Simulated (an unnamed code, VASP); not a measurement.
**TaC (Tantalcarbide) in two plane-wave programs**

One calculation is typed for both programs; each brings its own data sets and cutoff. How far apart do they land? The cell is a member of a volume series, scaled by 1.015 from a relaxed one, so a pressure remains.

Calculated with the unnamed code; plane waves, with VASP 6.6.1 beside it; single point at PBEsol.

## Step 1: The starting structure

The structure is cubic, space group Fm-3m (No. 225). The conventional cell has a = 4.466 Å, b = 4.466 Å, c = 4.466 Å, α = 90.00°, β = 90.00°, γ = 90.00°. Nearest to Ta lie 6 C at 2.23 Å. Nearest to C lie 6 Ta at 2.23 Å. Farther neighbours are not listed.

## Step 2: VASP: single point, PBEsol

A single point gives forces, pressure and levels at one fixed geometry, so differences don't come from the geometry; what else differs is listed under the comparison.

Lines of VASP's logs that name or quote its potential files are left out.

The input asks for a relaxation, which ended at its first step since no free force or stress exceeded the threshold; so it serves as a single point.

The input, INCAR:

```
SYSTEM = TaC
PREC = Accurate
ENCUT = 520
EDIFF = 1E-06
NELM = 100
ISMEAR = 1
SIGMA = 0.15
LREAL = .FALSE.
ALGO = Normal
GGA = PS
NBANDS = 13
LASPH = .TRUE.
LORBIT = 11
LWAVE = .FALSE.
LCHARG = .FALSE.
KPAR = 8
IBRION = 2
NSW = 30
ISIF = 4
EDIFFG = -0.01
```

The input, POSCAR:

```
TaC
1.0
    0.0000000000      2.2329554044      2.2329554044
    2.2329554044      0.0000000000      2.2329554044
    2.2329554044      2.2329554044      0.0000000000
Ta C
1 1
Direct
    0.0000000000      0.0000000000      0.0000000000
    0.5000000000      0.5000000000      0.5000000000
```

The input, KPOINTS:

```
Automatic mesh
0
Gamma
18 18 18
0 0 0
```

PAW data sets: Ta_pv and C (PBE family, release 64).

The run is started by

```
$ mpirun -np 8 vasp_std
```

Numbers of over 12 decimals in the logs are rounded to 6 here.

What it wrote:

```text
[banner, memory and clock lines left out]
running    8 mpi-ranks, on    1 nodes
 distrk:  each k-point on    1 cores,    8 groups
 distr:  one band on    1 cores,    1 groups

 POSCAR found type information on POSCAR TaC
 POSCAR found :  2 types and       2 ions
|                                                                             |
|           W    W    AA    RRRRR   N    N  II  N    N   GGGG   !!!           |
|           W    W   A  A   R    R  NN   N  II  NN   N  G    G  !!!           |
|           W    W  A    A  R    R  N N  N  II  N N  N  G       !!!           |
|           W WW W  AAAAAA  RRRRR   N  N N  II  N  N N  G  GGG   !            |
|           WW  WW  A    A  R   R   N   NN  II  N   NN  G    G                |
|           W    W  A    A  R    R  N    N  II  N    N   GGGG   !!!           |
|                                                                             |
|     For optimal performance we recommend to set                             |
|       NCORE = 2 up to number-of-cores-per-socket                            |
|     NCORE specifies how many cores store one orbital (NPAR=cpu/NCORE).      |
|     This setting can greatly improve the performance of VASP for DFT.       |
|     The default, NCORE=1 might be grossly inefficient on modern             |
|     multi-core architectures or massively parallel machines. Do your        |
|     Unfortunately you need to use the default for GW and RPA                |
|     calculations (for HF NCORE is supported but not extensively tested      |
|     yet).                                                                   |
|                                                                             |

|                                                                             |
|               ----> ADVICE to this user running VASP <----                  |
|                                                                             |
|     You enforced a specific xc type in the INCAR file but a different       |
|     [... a line on the potential file left out ...]
|     I HOPE YOU KNOW WHAT YOU ARE DOING!                                     |
|                                                                             |

 LDA part: xc-table for (Slater+PW92), standard interpolation
 POSCAR, INCAR and KPOINTS ok, starting setup
 FFT: planning ... GRIDC
 FFT: planning ... GRID_SOFT
 FFT: planning ... GRID
 WAVECAR not read
 entering main loop
       N       E                     dE             d eps       ncg     rms          rms(c)
DAV:   1     0.796771194783E+02    0.79677E+02   -0.79567E+03  5070   0.113E+03
DAV:   2    -0.240165882452E+02   -0.10369E+03   -0.98826E+02  6260   0.297E+02
DAV:   3    -0.267544822996E+02   -0.27379E+01   -0.27137E+01  6195   0.441E+01
DAV:   4    -0.267717880631E+02   -0.17306E-01   -0.17302E-01  5578   0.385E+00
DAV:   5    -0.267719017981E+02   -0.11373E-03   -0.11373E-03  6130   0.288E-01    0.245E+01
DAV:   6    -0.235903309036E+02    0.31816E+01   -0.84989E+00  5869   0.259E+01    0.917E+00
DAV:   7    -0.235475956066E+02    0.42735E-01   -0.41107E-01  5910   0.493E+00    0.591E+00
DAV:   8    -0.235179466336E+02    0.29649E-01   -0.10933E-01  5995   0.252E+00    0.108E+00
DAV:   9    -0.235132828162E+02    0.46638E-02   -0.13415E-02  5935   0.736E-01    0.128E-01
DAV:  10    -0.235132475439E+02    0.35272E-04   -0.85848E-04  6446   0.350E-01    0.503E-02
DAV:  11    -0.235131785976E+02    0.68946E-04   -0.11183E-04  5970   0.996E-02    0.118E-02
DAV:  12    -0.235131783775E+02    0.22005E-06   -0.16471E-05  6185   0.339E-02    0.478E-03
DAV:  13    -0.235131778137E+02    0.56383E-06   -0.41818E-07  2840   0.655E-03
   1 F= -.23513178E+02 E0= -.23512390E+02  d E =-.235132E+02
 curvature:   0.00 expect dE= 0.000E+00 dE for cont linesearch  0.000E+00
 trial: gam= 0.00000 g(F)=  0.180E-60 g(S)=  0.354E-32 ort = 0.000E+00 (trialstep = 0.100E+01)
 search vector abs. value=  0.100E-09
 reached required accuracy - stopping structural energy minimisation
```

OUTCAR, selected parts (step 2):

```text
ion  position               nearest neighbor table
   1  0.000  0.000  0.000-   2 2.23   2 2.23   2 2.23   2 2.23   2 2.23   2 2.23
   2  0.500  0.500  0.500-   1 2.23   1 2.23   1 2.23   1 2.23   1 2.23   1 2.23

  LATTYP: Found a face centered cubic cell.
 ALAT       =     4.4659108088

 Subroutine GETGRP returns: Found 48 space group operations
 (whereof 48 operations were pure point group operations)

The static configuration has the point symmetry O_h .

 Found    195 irreducible k-points:

   k-points           NKPTS =    195   k-points in BZ     NKDIM =    195   number of bands    NBANDS=     13

   dimension x,y,z NGX =    24 NGY =   24 NGZ =   24
   dimension x,y,z NGXF=    48 NGYF=   48 NGZF=   48

   ENCUT  =  520.0 eV  38.22 Ry    6.18 a.u.   5.87  5.87  5.87*2*pi/ulx,y,z

   NELECT =      15.0000    total number of electrons

 k-points in reciprocal lattice and weights: Automatic mesh
   0.00000000  0.00000000  0.00000000       0.000
   0.05555556  0.00000000  0.00000000       0.001
   0.11111111  0.00000000  0.00000000       0.001
   0.16666667  0.00000000  0.00000000       0.001
   0.22222222  0.00000000  0.00000000       0.001
   0.27777778  0.00000000  0.00000000       0.001
   0.33333333  0.00000000  0.00000000       0.001
   0.38888889  0.00000000  0.00000000       0.001
   0.44444444  0.00000000  0.00000000       0.001
[...]
-0.27777778  0.44444444  0.22222222       0.004
  -0.27777778  0.50000000  0.22222222       0.002

 average (electrostatic) potential at core
       1 -35.1162       2 -46.9926

 E-fermi :   8.1477

 k-point     1 :       0.0000    0.0000    0.0000
  band No.  band energies     occupation
    ...
      6       6.8215      2.00000
      7       6.8215      2.00000
      8       7.7362      2.00073
      9       7.7362      2.00073
     10       7.7362      2.00073
     11       8.7972     -0.00000
     12       8.7972     -0.00000
     13      14.6902      0.00000

 k-point     2 :       0.0556    0.0000    0.0000
  band No.  band energies     occupation
    ...
      6       6.6515      2.00000
      7       6.6515      2.00000
      8       7.3606      2.00000
      9       7.3606      2.00000
     10       8.0294      1.97431
     11       9.5156     -0.00000
     12       9.5156     -0.00000
     13      14.8637      0.00000

 k-point     3 :       0.1111    0.0000    0.0000
  band No.  band energies     occupation
    ...
      5       5.4597      2.00000
      6       5.9352      2.00000
      7       5.9352      2.00000
      8       7.4179      2.00000
      9       7.4179      2.00000
     10       8.4032     -0.03684
     11      10.6861     -0.00000
     12      10.6861     -0.00000
     13      15.3288      0.00000

  Total       -0.6967786     -0.6967786     -0.6967786      0.0000000      0.0000000     -0.0000000
  in kB      -50.1343302    -50.1343302    -50.1343302      0.0000000      0.0000000     -0.0000000
  external PRESSURE =     -50.1343302 kB  Pullay stress =       0.0000000 kB

  energy-cutoff  :      520.00
  volume of cell :       22.27
      direct lattice vectors                 reciprocal lattice vectors
     0.000000000  2.232955404  2.232955404    -0.223918489  0.223918489  0.223918489
     2.232955404  0.000000000  2.232955404     0.223918489 -0.223918489  0.223918489
     2.232955404  2.232955404  0.000000000     0.223918489  0.223918489 -0.223918489

 POSITION                                       TOTAL-FORCE (eV/Angst)
 -----------------------------------------------------------------------------------
      0.00000      0.00000      0.00000        -0.000000      0.000000     -0.000000
      2.23296      2.23296      2.23296         0.000000     -0.000000      0.000000
 -----------------------------------------------------------------------------------
    total drift:                                0.000000     -0.000000     -0.000000

  FREE ENERGIE OF THE ION-ELECTRON SYSTEM (eV)
  ---------------------------------------------------
  free  energy   TOTEN  =       -23.5131778137 eV

  energy  without entropy=      -23.5108135626  energy(sigma->0) =      -23.51238973

 reached required accuracy - stopping structural energy minimisation

 total charge
# of ion       s       p       d       tot
------------------------------------------
    1        0.300   6.271   2.389   8.959
    2        0.858   1.567   0.000   2.425
--------------------------------------------------
tot          1.158   7.837   2.389  11.384

[... 3 further parts left out ...]
```

CONTCAR:

```
TaC
   1.00000000000000
     0.0000000000000000    2.2329554044000002    2.2329554044000002
     2.2329554044000002    0.0000000000000000    2.2329554044000002
     2.2329554044000002    2.2329554044000002    0.0000000000000000
  Ta              C
     1     1
Direct
     0.0000000000000000    0.0000000000000000    0.0000000000000000
     0.5000000000000000    0.5000000000000000    0.5000000000000000
```

This run has no spin polarisation. Its electron count is odd, so without a moment it is a metal by construction.

## Step 3: unnamed code: single point, PBEsol

The unnamed code runs on its default PAW (the set named soft_2) files.

The same cell, functional, mesh and smearing now go to the unnamed code, which takes its cutoff from its data sets.

The input, input.yaml:

```yaml
crystal:
  lattice:
    - [0.0, 2.2329554, 2.2329554]
    - [2.2329554, 0.0, 2.2329554]
    - [2.2329554, 2.2329554, 0.0]
  atoms:
    - { symbol: Ta, position: [0.0, 0.0, 0.0] }
    - { symbol: C, position: [0.5, 0.5, 0.5] }
hamiltonian:
  xc: pbesol
  pseudopotentials: { kind: paw }
kpoints:
  mp_grid: { grid: [18, 18, 18] }
scf:
  occupations: { method: methfessel_paxton, width: 0.15 }
  n_extra_bands: 4
output:
  forces: true
  stress: true
  eigenvalues: true
```

The run is started by

```
$ dft run input.yaml --threads 2 --pin off --max-ram 4608MiB --backend cpu --events-out ev --progress --plain --runs-dir out
```

What it wrote:

```text
scf.n_extra_bands = 4 over 9 filled bands (N_el = 17.0): the run solves 13 bands
Engine: dft, aarch64-unknown-linux-gnu
Pseudopotentials: kind: paw
Pseudopotential: Ta, paw, valence charge 13, recommended cutoff 420 eV (normal), Ta.paw
Pseudopotential: C, paw, valence charge 4, recommended cutoff 420 eV (normal), C.paw
Functional definition: PBEsol
  exchange = pbesol_x
  correlation = pbesol_c
Crystal: 2 atoms, lattice volume = 22.267 Å³
Basis set: ecut = 420 eV, 411 PW (Γ), exchange–correlation on 48×48×48 points (8 copies of the dense FFT grid, shifted against one another)
Bands: 13, of which v1, the nominal top of the filled ones, is band 9 counted from 1 (8 counted from 0)
Symmetry: 48 space group operations
Space group: Fm-3m (ITA 225), of the structure as read, at distance tolerance 2.8e-5 Å
k-points: 195 of 5832
Non-local potential: Ta, projectors of the file, l = 0: 3, l = 1: 2, l = 2: 2, l = 3: 1
Non-local potential: C, projectors of the file, l = 0: 2, l = 1: 2, l = 2: 1
PAW form: soft (Blöchl's): semilocal exchange-correlation on the pseudo side does not see the compensation charge
PAW frozen core: Ta, regenerated for the run's functional, and the local potential with it (the file was generated under x = pbe(κ = 0.804, μ = 0.219515), c = pbe(β = 0.066725))
PAW frozen core: C, regenerated for the run's functional, and the local potential with it (the file was generated under x = pbe(κ = 0.804, μ = 0.219515), c = pbe(β = 0.066725))
PAW one-centre angular grid: Ta, 590 points (default); XC on 64 Gauss nodes
PAW one-centre angular grid: C, 110 points (default); XC on 64 Gauss nodes
Initial density: superposition of atomic densities (neutral atoms: chi_scale 0, normalization atom), corrected by the library's trained network
Initial wavefunctions: pseudopotential atomic-orbital guess
Functional: x = pbesol(κ = 0.804, μ = 0.123457), c = pbesol(β = 0.046)
SCF iter   1: F=—  HF=-10054.537345 eV  |F-HF|=—  |Δ(HF+E_count)|=         —  Δρ=8.59e-3  dr2=1.97e-2  ethr=1.77e-3  ⟨swp⟩=5.2  Hψ=12883  notcnv=0
preconditioner: auto → none  [metal: Δε(μ)=0.004 eV  Ē_g=10.204 eV  σ=0.150 eV  W_gap=0.02  n_scr=8 (ndim 8)  ℏωp=23.6 eV  f_vac=0.000  D(μ)=1.13/eV (n_scr^D=14)  sad-step TF]
SCF iter   2: F=—  HF=-10054.534755 eV  |F-HF|=—  |Δ(HF+E_count)|=   2.59e-3  S|Δr|=    0.00e0  Δρ=5.58e-3  dr2=8.84e-3  ethr=1.16e-4  ⟨swp⟩=1.0  Hψ=4095  notcnv=0
SCF iter   3: F=—  HF=-10054.532750 eV  |F-HF|=—  |Δ(HF+E_count)|=   2.00e-3  S|Δr|=    0.00e0  Δρ=6.15e-4  dr2=4.50e-5  ethr=5.20e-5  ⟨swp⟩=2.1  Hψ=3115  notcnv=0
SCF iter   4: F=—  HF=-10054.532726 eV  |F-HF|=—  |Δ(HF+E_count)|=   2.44e-5  S|Δr|=    0.00e0  Δρ=1.37e-4  dr2=2.35e-6  ethr=2.65e-7  ⟨swp⟩=2.6  Hψ=4236  notcnv=0
SCF iter   5: F=-10054.532725 eV  HF=-10054.532725 eV  |F-HF|=4.41e-8  |Δ(HF+E_count)|=   6.25e-7  S|Δr|=    0.00e0  Δρ=1.82e-5  dr2=5.94e-8  ethr=5.88e-10  ⟨swp⟩=5.1  Hψ=11793  notcnv=0
SCF 1 converged in 5 iterations: F = -10054.532725 eV  dr2 = 5.94e-8
  greatest PAW one-centre occupation: 1.000 electrons in one spin orbital (limit 2), on the Ta atom at site 0 (counted from 0), in its partial waves of l = 0
SCF converged after 5 iterations
Stability not checked: this state was not tested for a lower state beside it, because cold or Methfessel-Paxton smearing, or corrected tetrahedra, fill the levels in a way that the test cannot read (fill_not_monotonic; see scf.lower_state_search)
Free energy (F): -10054.532725 eV
Harris-Foulkes:  -10054.532725 eV  (|F-HF|=4.41e-8)
Internal energy: -10054.530380 eV  (E = F + TS)
E sigma→0 (E₀):  -10054.532139 eV
Entropy (-TS):   -0.002346 eV (-1.173 meV/atom)
Fermi energy:    19.685545 eV
--- Per-component energies (eV) ---
  E_band       = -68.834806
  E_kinetic    = 456.043045
  E_local      = -559.274947  (includes V_loc(G=0)·N_el)
  E_nonlocal   = 43.563981
  E_hartree    = 188.964335
  E_xc         = -266.063401
  E_vxc        = -264.940811  (∫ρ·V_xc dr)
  E_paw        = -8367.842423  (= ΣΔE_a)
  E_vpaw       = -122.154006  (= ΣTr[D̂ρ^β])
  E_aug_tail   = 0.000150  (compensation charges beyond the density's cutoff)
  E_ewald      = -1550.155866
  E_core_change = 0.234747  (= ΣΔE_core)
  E_smearing   = -0.002346  (= −TS)
  E_closure    = 0.000000  (closes the sum)
  Σ components = -10054.532725   (vs F -10054.532725, Δ=0.00e0)
--- Forces (eV/Å), atoms counted from 1 ---
  atom   1  Ta    -0.00000000     0.00000000    -0.00000000
  atom   2  C      0.00000000     0.00000000     0.00000000
  max |Σ_I F_I| component: 2.56e-30 eV/Å
--- Stress (GPa, compression-positive) ---
       -5.794911       0.000000       0.000000
        0.000000      -5.794911       0.000000
        0.000000       0.000000      -5.794911
  P = ⅓ Tr σ = -5.7949 GPa (-57.949 kbar)
--- Band table (eV; the first three rows and the last of 195) ---
  k-point 0: bands = [... 5 lower, 18.3652, 18.3652, 18.3652, 19.2614, 19.2614, 19.2614, 20.3459, 20.3459]
  k-point 1: bands = [... 5 lower, 17.8795, 18.1918, 18.1918, 18.8977, 18.8977, 19.5572, 21.0539, 21.0539]
  k-point 2: bands = [... 5 lower, 16.9995, 17.4745, 17.4745, 18.9605, 18.9605, 19.9323, 22.2168, 22.2168]
  k-point 194: bands = [... 5 lower, 14.5367, 14.7245, 14.7562, 20.7942, 21.8117, 23.7793, 24.5575, 26.0767]
```

The job ended after 3 s (2 threads of Arm Neoverse N1, shared host; peak memory 0.33 GiB; 5.3 s of CPU time).

The column dr2 measures how far the density is from self-consistency, as an energy; F and HF (Harris–Foulkes) agree once it is small.

The run ends at a pressure of -5.79 GPa.

## Step 4: Side by side

Known differences besides the PAW data sets themselves: the data sets hold 17 valence electrons in the unnamed code (default PAW (the set named soft_2) files) and 15 in VASP; the cutoff is 420 eV in the unnamed code and 520 eV in VASP; the unnamed code makes its cores anew for this functional, VASP keeps those of its PBE data sets. Total energies have different zeros and are not compared.

Both answers:

| quantity | unnamed code | VASP | difference |
| --- | --- | --- | --- |
| pressure (GPa) | -5.79 | -5.01 | -0.78 |

The unnamed code's pressure holds a Pulay correction of 0.29 GPa; VASP's holds none.

## Step 5: Summary of results

```json
{
  "difference in pressure (single point, PBEsol, volume scaled by 1.015)": "-0.78 GPa"
}
```

What this shows: The difference in pressure is -0.78 GPa (single point, PBEsol), within the 1 GPa picked in this series as the mark of a large difference. 1 further run on this material is not shown. Differences of this kind measure data sets and numerical settings, not the functional's error against experiment.

[Lines on the potential files, build, host, timing and source positions are cut from VASP's logs without a mark.]

[Logs are printed without paths, hosts, clocks, repeated set-up lines and the standing remarks that a program may print on its own settings, such as how far it seeks lower states.]

[Hosts, paths, dates, database ids (printed as entryN), source tags and the programs' standing remarks are cut or masked in the printed files.]
